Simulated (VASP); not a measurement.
A run of VASP 6.6.1:

INCAR

```
SYSTEM = LuC2
  PREC = Accurate
  ENCUT = 600
  EDIFF = 1E-6
  ISMEAR = 0
  SIGMA = 0.1
  LREAL = .FALSE.
  LASPH = .TRUE.
  NELM = 100
  ALGO = Normal
  ISIF = 2
  LWAVE = .FALSE.
  LCHARG = .FALSE.
  GGA = PE
```

Contents of KPOINTS:

```
Automatic mesh
0
G
  9 9 9
  0 0 0
```

POSCAR

```
LuC2
1.0
   -1.7780461642      2.3367538595      2.4315060000
    1.7780461642     -2.3367538595      2.4315060000
    1.7780461642      2.3367538595     -2.4315060000
Lu C
1 2
Direct
    0.0000000000      0.0000000000      0.0000000000
    0.3597850000      0.5000000000      0.8597850000
    0.6402150000      0.5000000000      0.1402150000
```

Potentials or basis: VASP PAW PBE potentials, release 64 (Lu_3, C), 4f in core.

The run is started by

```bash
$ cat potpaw_PBE.64/Lu_3/POTCAR potpaw_PBE.64/C/POTCAR > POTCAR
$ mpirun -np 1 vasp_std > vasp.out
```

Hardware: 1 thread of Intel(R) Xeon(R) Platinum 8375C CPU @ 2.90GHz (Ice Lake), on a shared host.

Problem. How long does it take, and how much memory?

Solution. It took 60 s on 1 thread of Intel(R) Xeon(R) Platinum 8375C CPU @ 2.90GHz (Ice Lake) (shared host), peak memory 0.23 GiB. Counts: scf iterations 13, k points 125.
